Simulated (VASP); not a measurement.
## TaRu3: single point with PBE

Slab: TaRu3, a slab with vacuum.

```
Ta Ru
1.0
     3.87751    0.00000    0.00000
     0.00000    3.87751    0.00000
     0.00000    0.00000   24.69377
Ta Ru
3 9
Direct
  0.50000 0.50000 0.30372
  0.50000 0.50000 0.46074
  0.50000 0.50000 0.61777
  0.00000 0.00000 0.30372
  0.50000 0.00000 0.38223
  0.00000 0.50000 0.38223
  0.00000 0.00000 0.46074
  0.50000 0.00000 0.53926
  0.00000 0.50000 0.53926
  0.00000 0.00000 0.61777
  0.50000 0.00000 0.69628
  0.00000 0.50000 0.69628
```

The cell isn't the ideal one: the (1 0 0) slab of TaRu3, cut from the database cell, not relaxed.

```
Program             : VASP 6.6.1
Task                : single point
Functional          : PBE
Potentials or basis : VASP PAW PBE potentials, release 64 (Ta_pv, Ru_pv)
Cutoff              : 520 eV
k mesh              : 7 × 7 × 1
Occupations         : fermi-dirac, width 0.05 eV
Spin                : no spin polarisation
```

- Largest force: 1.229 eV/Å
- Band gap on the k mesh: none (metal or under the smearing width)
- Work function of the upper face: 4.63 eV
- Work function of the lower face: 4.74 eV

Forces on the atoms (eV/Å):
```
Ta   0.000  0.000  1.229
Ta   0.000  0.000 -0.010
Ta   0.000  0.000  0.539
Ru   0.000  0.000 -0.467
Ru   0.000  0.000 -0.509
Ru   0.000  0.000 -0.509
Ru   0.000  0.000 -0.094
Ru   0.000  0.000  0.117
Ru   0.000  0.000  0.117
Ru   0.000  0.000  0.543
Ru   0.000  0.000 -0.477
Ru   0.000  0.000 -0.477
```

Levels at points of the mesh, in eV from the Fermi level:
```tsv
k point	band 76	band 77	band 78	band 79	band 80	band 81	band 82	band 83
(0.00, 0.00, 0.00)	0.28	0.51	0.59	0.86	1.08	1.33	1.51	1.58
```

It took 15 min on 1 thread of AMD EPYC 7R13 Processor (Zen 3), on a shared host, peak memory 0.53 GiB.

Spin-orbit coupling is left out, which matters for the levels of Ta.
